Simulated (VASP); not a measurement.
# glycol on the (1 0 0) face of ZrC, part 6 of 12

Aim: how strongly glycol binds to the (1 0 0) face of ZrC, and how it shifts the vacuum level. The molecule starts over a bridge site, upright. The start is a cell from a database of measured crystal structures.

VASP 6.6.1, plane waves and PAW; the level of theory is named at each step.

So far. Step 3 (Potential and states of the slab): The vacuum level lies 3.80 eV above the Fermi level at the upper face; the two faces differ by 0.16 eV, the step that the slab's dipole of 0.038 e·Å makes. Step 5 (Going on with the relaxation): The run ended after 37 ionic steps, 0.005 eV below its first step, once the forces on the free atoms met EDIFFG = -0.03.

## Step 6: The molecule on the surface

This step: PBEsol; plane waves and PAW (Zr_sv, C, O, H) (VASP 6.6.1).

System of this step: Zr6H3C7O. The cell holds 34 atoms: 12 Zr, 14 C, 2 O and 6 H. Cell: a = 6.647 Å, b = 6.647 Å, c = 26.365 Å, α = 90.0°, β = 90.0°, γ = 90.0°. It derives from ZrC. glycol (upright) over a bridge site of the (1 0 0) slab of ZrC, cut from the database cell. Vacuum lies along c.

The molecule is set on the slab as cut, not on the relaxed one, and relaxes with the free layers. ISYM = 0 lifts the symmetry, but a start on a mirror plane can still stay on it.

Contents of INCAR:

```
SYSTEM = Zr6H3C7O
PREC = Normal
ENCUT = 400
EDIFF = 1E-05
NELM = 120
ISMEAR = 1
SIGMA = 0.05
LREAL = Auto
ALGO = Fast
GGA = PS
NBANDS = 132
LASPH = .TRUE.
LORBIT = 11
LWAVE = .FALSE.
LCHARG = .FALSE.
IBRION = 2
NSW = 70
ISIF = 2
EDIFFG = -0.05
POTIM = 0.4
MAXMIX = 40
IDIPOL = 3
LDIPOL = .TRUE.
DIPOL = 0.5 0.5 0.452
ISYM = 0
```

Contents of POSCAR:

```
Zr6H3C7O
1.0
    6.6473977128      0.0000000000      0.0000000000
    0.0000000000      6.6473977128      0.0000000000
    0.0000000000      0.0000000000     26.3646200000
Zr C O H
12 14 2 6
Selective dynamics
Direct
    0.5000000000      0.5000000000      0.2905408800  F F F
    0.5000000000      0.0000000000      0.2905408800  F F F
    0.0000000000      0.5000000000      0.2905408800  F F F
    0.0000000000      0.0000000000      0.2905408800  F F F
    0.7500000000      0.7500000000      0.3796834500  T T T
    0.7500000000      0.2500000000      0.3796834500  T T T
    0.2500000000      0.7500000000      0.3796834500  T T T
    0.2500000000      0.2500000000      0.3796834500  T T T
    0.0000000000      0.0000000000      0.4688260300  T T T
    0.0000000000      0.5000000000      0.4688260300  T T T
    0.5000000000      0.0000000000      0.4688260300  T T T
    0.5000000000      0.5000000000      0.4688260300  T T T
    0.2500000000      0.2500000000      0.2905408800  F F F
    0.2500000000      0.7500000000      0.2905408800  F F F
    0.7500000000      0.2500000000      0.2905408800  F F F
    0.7500000000      0.7500000000      0.2905408800  F F F
    0.5000000000      0.5000000000      0.3796834500  T T T
    0.5000000000      0.0000000000      0.3796834500  T T T
    0.0000000000      0.5000000000      0.3796834500  T T T
    0.0000000000      0.0000000000      0.3796834500  T T T
    0.7500000000      0.7500000000      0.4688260300  T T T
    0.7500000000      0.2500000000      0.4688260300  T T T
    0.2500000000      0.7500000000      0.4688260300  T T T
    0.2500000000      0.2500000000      0.4688260300  T T T
    0.2161081700      0.8185747700      0.6513092200  T T T
    0.1886545400      0.8449018300      0.5942213500  T T T
    0.2907261100      0.9965504100      0.6726180800  T T T
    0.3750000000      0.8750000000      0.5704774000  T T T
    0.3056942900      0.9697761400      0.7094591200  T T T
    0.3224225800      0.6924671300      0.6585917000  T T T
    0.0680962800      0.7813382900      0.6686506400  T T T
    0.1193096100      0.7063759800      0.5784578000  T T T
    0.0847902700      0.9726953000      0.5863357800  T T T
    0.4095825900      1.0191385900      0.5750668900  T T T
```

Contents of KPOINTS:

```
Automatic mesh
0
Gamma
3 3 1
0 0 0
```

PAW data sets: Zr_sv, C, O and H (PBE family, release 64).

Started as:

```
> export OMP_NUM_THREADS=5
> mpirun -np 1 vasp_std
```

Log:

```text
[banner, memory and clock lines left out]
running    1 mpi-ranks, on    1 nodes
[...]
Offloading initialized ...    1 GPUs detected
[...]
[... a notice as in an earlier step ...]

 LDA part: xc-table for (Slater+PW92), standard interpolation
 POSCAR, INCAR and KPOINTS ok, starting setup
[...]
entering main loop
       N       E                     dE             d eps       ncg     rms          rms(c)
DAV:   1     0.188402635748E+04    0.18840E+04   -0.95674E+04  1568   0.117E+03
DAV:   2    -0.100102613316E+03   -0.19841E+04   -0.19342E+04  1628   0.370E+02
DAV:   3    -0.315502707735E+03   -0.21540E+03   -0.21223E+03  1744   0.103E+02
DAV:   4    -0.341025037714E+03   -0.25522E+02   -0.25459E+02  2440   0.322E+01
[...]
RMM:  25    -0.290128305560E+03   -0.31506E-04   -0.79525E-05  1211   0.166E-02    0.137E-03
RMM:  26    -0.290128320198E+03   -0.14638E-04   -0.54654E-05  1171   0.141E-02    0.150E-03
RMM:  27    -0.290128323890E+03   -0.36916E-05   -0.32798E-05  1021   0.118E-02
   1 F= -.29012832E+03 E0= -.29012834E+03  d E =-.290128E+03
[...]
WARNING in EDDRMM: call to ZHEGV failed, returncode =   8  4     27
[... from here on, the cycles between the ionic steps are left out ...]
   2 F= -.29019270E+03 E0= -.29019159E+03  d E =-.643765E-01
[...]
WARNING in EDDRMM: call to ZHEGV failed, returncode =   6  3     85
[...]
WARNING in EDDRMM: call to ZHEGV failed, returncode =   6  3     99
[...]
WARNING in EDDRMM: call to ZHEGV failed, returncode =   8  4    100
   6 F= -.29055178E+03 E0= -.29055090E+03  d E =-.787837E-01
[...]
WARNING in EDDRMM: call to ZHEGV failed, returncode =   6  3     21
[...]
WARNING in EDDRMM: call to ZHEGV failed, returncode =   8  4     17
[...]
WARNING in EDDRMM: call to ZHEGV failed, returncode =   6  3     74
[...]
WARNING in EDDRMM: call to ZHEGV failed, returncode =   6  3     92
[...]
WARNING in EDDRMM: call to ZHEGV failed, returncode =   6  3     28
[...]
WARNING in EDDRMM: call to ZHEGV failed, returncode =   8  4     19
  11 F= -.29079807E+03 E0= -.29079737E+03  d E =-.626521E-01
[...]
WARNING in EDDRMM: call to ZHEGV failed, returncode =   6  3     45
[...]
WARNING in EDDRMM: call to ZHEGV failed, returncode =   6  3    101
[...]
WARNING in EDDRMM: call to ZHEGV failed, returncode =   8  4     57
  16 F= -.29085958E+03 E0= -.29085832E+03  d E =-.768242E-02
[...]
WARNING in EDDRMM: call to ZHEGV failed, returncode =   6  3     88
[...]
WARNING in EDDRMM: call to ZHEGV failed, returncode =   6  3    107
[...]
21 F= -.29088502E+03 E0= -.29088429E+03  d E =-.723288E-02
[...]
WARNING in EDDRMM: call to ZHEGV failed, returncode =   8  4     83
[...]
WARNING in EDDRMM: call to ZHEGV failed, returncode =   6  3     83
[...]
WARNING in EDDRMM: call to ZHEGV failed, returncode =   6  3     99
[...]
WARNING in EDDRMM: call to ZHEGV failed, returncode =   6  3     48
  26 F= -.29091364E+03 E0= -.29091295E+03  d E =-.156534E-01
[...]
WARNING in EDDRMM: call to ZHEGV failed, returncode =   6  3     61
[...]
WARNING in EDDRMM: call to ZHEGV failed, returncode =   6  3     76
  31 F= -.29095673E+03 E0= -.29095622E+03  d E =-.162966E-01
[...]
WARNING in EDDRMM: call to ZHEGV failed, returncode =   6  3     89
[...]
WARNING in EDDRMM: call to ZHEGV failed, returncode =   6  3     91
[...]
WARNING in EDDRMM: call to ZHEGV failed, returncode =   6  3     84
  36 F= -.29099001E+03 E0= -.29098941E+03  d E =-.925975E-02
[...]
WARNING in EDDRMM: call to ZHEGV failed, returncode =   6  3     74
[...]
WARNING in EDDRMM: call to ZHEGV failed, returncode =   6  3     82
  41 F= -.29100293E+03 E0= -.29100231E+03  d E =-.589873E-02
[...]
WARNING in EDDRMM: call to ZHEGV failed, returncode =   6  3     91
[...]
WARNING in EDDRMM: call to ZHEGV failed, returncode =   6  3     97
  46 F= -.29101572E+03 E0= -.29101473E+03  d E =-.184986E-02
[...]
WARNING in EDDRMM: call to ZHEGV failed, returncode =   6  3     36
[...]
WARNING in EDDRMM: call to ZHEGV failed, returncode =   6  3    102
  51 F= -.29102597E+03 E0= -.29102463E+03  d E =-.659867E-02
[...]
WARNING in EDDRMM: call to ZHEGV failed, returncode =   8  4     27
[...]
WARNING in EDDRMM: call to ZHEGV failed, returncode =   6  3     63
[...]
WARNING in EDDRMM: call to ZHEGV failed, returncode =   8  4     62
[...]
WARNING in EDDRMM: call to ZHEGV failed, returncode =   6  3     54
  56 F= -.29103482E+03 E0= -.29103361E+03  d E =-.732798E-02
[...]
WARNING in EDDRMM: call to ZHEGV failed, returncode =   6  3    106
[...]
WARNING in EDDRMM: call to ZHEGV failed, returncode =   8  4     46
[...]
WARNING in EDDRMM: call to ZHEGV failed, returncode =   6  3    101
[...]
WARNING in EDDRMM: call to ZHEGV failed, returncode =   6  3     73
  61 F= -.29105439E+03 E0= -.29105382E+03  d E =-.462343E-02
[...]
WARNING in EDDRMM: call to ZHEGV failed, returncode =   8  4     59
[...]
WARNING in EDDRMM: call to ZHEGV failed, returncode =   6  3    106
[...]
WARNING in EDDRMM: call to ZHEGV failed, returncode =   6  3     76
[...]
WARNING in EDDRMM: call to ZHEGV failed, returncode =   6  3     70
  66 F= -.29106996E+03 E0= -.29106906E+03  d E =-.141999E-01
[...]
WARNING in EDDRMM: call to ZHEGV failed, returncode =   6  3     98
  69 F= -.29108446E+03 E0= -.29108326E+03  d E =-.145019E-01
  70 F= -.29109314E+03 E0= -.29109188E+03  d E =-.868411E-02
 trial-energy change:   -0.008684  1 .order   -0.008982   -0.010439   -0.007525
 step:   0.9945(harm=  0.9945)  dis= 0.05299  next Energy=  -291.103157 (dE=-0.187E-01)
```

It took 47 min on 1 × NVIDIA H100 80GB HBM3, 81559 MiB with 1 MPI rank of AMD EPYC 7R13 (Zen 3), card shared with another run, shared host; peak memory 2.1 GiB.

Parts of OUTCAR (step 6):

```text
 dipolmoment           0.000000      0.000000     -0.398871 electrons x Angstroem

 k-point     1 :       0.0000    0.0000    0.0000
  band No.  band energies     occupation
    ...
    106       0.4652      2.00000
    107       0.7188      1.74351
    108       0.7226      1.65404
    109       0.7337      1.33759
    110       0.7350      1.29912
    111       1.2091     -0.00000
    112       1.4522     -0.00000
    113       1.6647     -0.00000
    114       1.6655     -0.00000
    115       1.9418      0.00000
    ...

  Total      -24.0503285    -23.7668635     -8.8272963     -0.2092452     -0.0618376      0.8885803
  in kB      -33.0755254    -32.6856865    -12.1398535     -0.2877672     -0.0850429      1.2220315
  external PRESSURE =     -25.9670218 kB  Pullay stress =       0.0000000 kB

 POSITION                                       TOTAL-FORCE (eV/Angst)
 -----------------------------------------------------------------------------------
      3.32370      3.32370      7.66000         0.011884      0.038554      0.426614
      3.32370      0.00000      7.66000         0.008883      0.060597      0.695633
      0.00000      3.32370      7.66000         0.029456      0.040152      0.668633
      0.00000      0.00000      7.66000         0.018866      0.063967      0.451699
      4.98071      5.00242      9.93427         0.051122     -0.039807     -0.132009
      4.97888      1.66482      9.93453         0.071082     -0.013144     -0.082530
      1.67737      5.00553      9.93453        -0.139013     -0.082800     -0.174293
      1.67546      1.66637      9.93917        -0.120251     -0.034299     -0.160155
      6.64057      0.01283     12.15828        -0.007657     -0.021848     -0.048542
      0.00317      3.33711     12.15212        -0.026320     -0.076954     -0.082486
      3.31446      0.00199     12.26409         0.026346      0.041799     -0.079134
      3.32852      3.33156     12.15955        -0.033302     -0.034965      0.017361
      1.66185      1.66185      7.66000         0.010771      0.018090     -0.322069
      1.66185      4.98555      7.66000         0.013548      0.016346     -0.376938
[...]
-----------------------------------------------------------------------------------
    total drift:                               -0.008491     -0.025929      0.052496

  FREE ENERGIE OF THE ION-ELECTRON SYSTEM (eV)
  ---------------------------------------------------
  free  energy   TOTEN  =      -291.0931412696 eV

  energy  without entropy=     -291.0893724413  energy(sigma->0) =     -291.09188499

 vacuum level on the upper side and lower side of the slab         2.674         4.306

[... 3 parts as in an earlier step ...]

[... 12 further parts left out ...]
[key lines of the parts left out:]
E-fermi :   0.7440
```

Relaxation path (22 of 70):

```
step  energy less that of the first step (eV)  largest force (eV/Å)
   1                                   0.0000                1.4819
   4                                  -0.3360                0.8024
   8                                  -0.5141                0.6236
  11                                  -0.6697                0.6230
  14                                  -0.7159                0.4927
  17                                  -0.7356                0.4467
  21                                  -0.7567                0.2774
  24                                  -0.7729                0.4194
  27                                  -0.7948                0.2523
  31                                  -0.8284                0.4119
  34                                  -0.8457                0.2496
  37                                  -0.8623                0.2775
  40                                  -0.8740                0.1686
  44                                  -0.8844                0.1651
  47                                  -0.8907                0.1589
  50                                  -0.8976                0.1708
  54                                  -0.9058                0.2703
  57                                  -0.9102                0.1838
  60                                  -0.9214                0.2567
  63                                  -0.9309                0.3135
  67                                  -0.9467                0.5062
  70                                  -0.9648                0.3473
```

The atoms that moved most (Å):

```
atom     dx      dy      dz  length
 H32  0.550   0.345  -0.494   0.816
 O28  0.365   0.569  -0.053   0.678
 H34  0.350   0.352   0.435   0.660
 H31  0.110  -0.076  -0.490   0.508
 C26  0.320   0.293  -0.250   0.501
 H33  0.238   0.222  -0.239   0.404
 H30  0.187   0.170  -0.295   0.388
 C25  0.125   0.102  -0.300   0.340
```

The relaxed structure:

```cif
data_structure
_symmetry_space_group_name_H-M 'P 1'
_symmetry_Int_Tables_number 1
_cell_length_a 6.6474
_cell_length_b 6.6474
_cell_length_c 26.3646
_cell_angle_alpha 90.000
_cell_angle_beta 90.000
_cell_angle_gamma 90.000
_cell_volume 1165.00
loop_
_atom_site_label
_atom_site_type_symbol
_atom_site_fract_x
_atom_site_fract_y
_atom_site_fract_z
_atom_site_occupancy
Zr1 Zr 0.50000 0.50000 0.29054 1
Zr2 Zr 0.50000 0.00000 0.29054 1
Zr3 Zr 0.00000 0.50000 0.29054 1
Zr4 Zr 0.00000 0.00000 0.29054 1
Zr5 Zr 0.74927 0.75254 0.37680 1
Zr6 Zr 0.74900 0.25045 0.37681 1
Zr7 Zr 0.25233 0.75301 0.37681 1
Zr8 Zr 0.25205 0.25068 0.37699 1
Zr9 Zr 0.99897 0.00193 0.46116 1
Zr10 Zr 0.00048 0.50202 0.46093 1
Zr11 Zr 0.49861 0.00030 0.46517 1
Zr12 Zr 0.50073 0.50118 0.46121 1
C13 C 0.25000 0.25000 0.29054 1
C14 C 0.25000 0.75000 0.29054 1
C15 C 0.75000 0.25000 0.29054 1
C16 C 0.75000 0.75000 0.29054 1
C17 C 0.50078 0.50124 0.37639 1
C18 C 0.50083 0.00209 0.37653 1
C19 C 0.00059 0.50145 0.37579 1
C20 C 0.00015 0.00220 0.37632 1
C21 C 0.75029 0.74987 0.46366 1
C22 C 0.75014 0.25151 0.46442 1
C23 C 0.24901 0.74983 0.46284 1
C24 C 0.24856 0.25146 0.46444 1
C25 C 0.23485 0.83385 0.63995 1
C26 C 0.23676 0.88900 0.58472 1
O27 O 0.27920 0.01152 0.66894 1
O28 O 0.42994 0.96053 0.56848 1
H29 H 0.32951 0.96933 0.70197 1
H30 H 0.35055 0.71799 0.64740 1
H31 H 0.08467 0.76984 0.65008 1
H32 H 0.20203 0.75832 0.55974 1
H33 H 0.12063 0.00617 0.57726 1
H34 H 0.46229 0.07215 0.59157 1
```

The run used up its steps with a largest force of 0.35 eV/Å at its last finished step, so it is continued.

(Continued in part 7 of 12.)

[Lines on the potential files, build, host, timing and source positions are cut from VASP's logs without a mark.]

[Logs are printed without paths, hosts, clocks, repeated set-up lines and the standing remarks that a program may print on its own settings, such as how far it seeks lower states.]

[Hosts, paths, dates, database ids (printed as entryN), source tags and the programs' standing remarks are cut or masked in the printed files.]

[Runs that stopped without an error message from VASP are left out.]

[In band tables of VASP the shares of atoms and orbitals are scaled to a sum of 1 inside the atoms' spheres.]
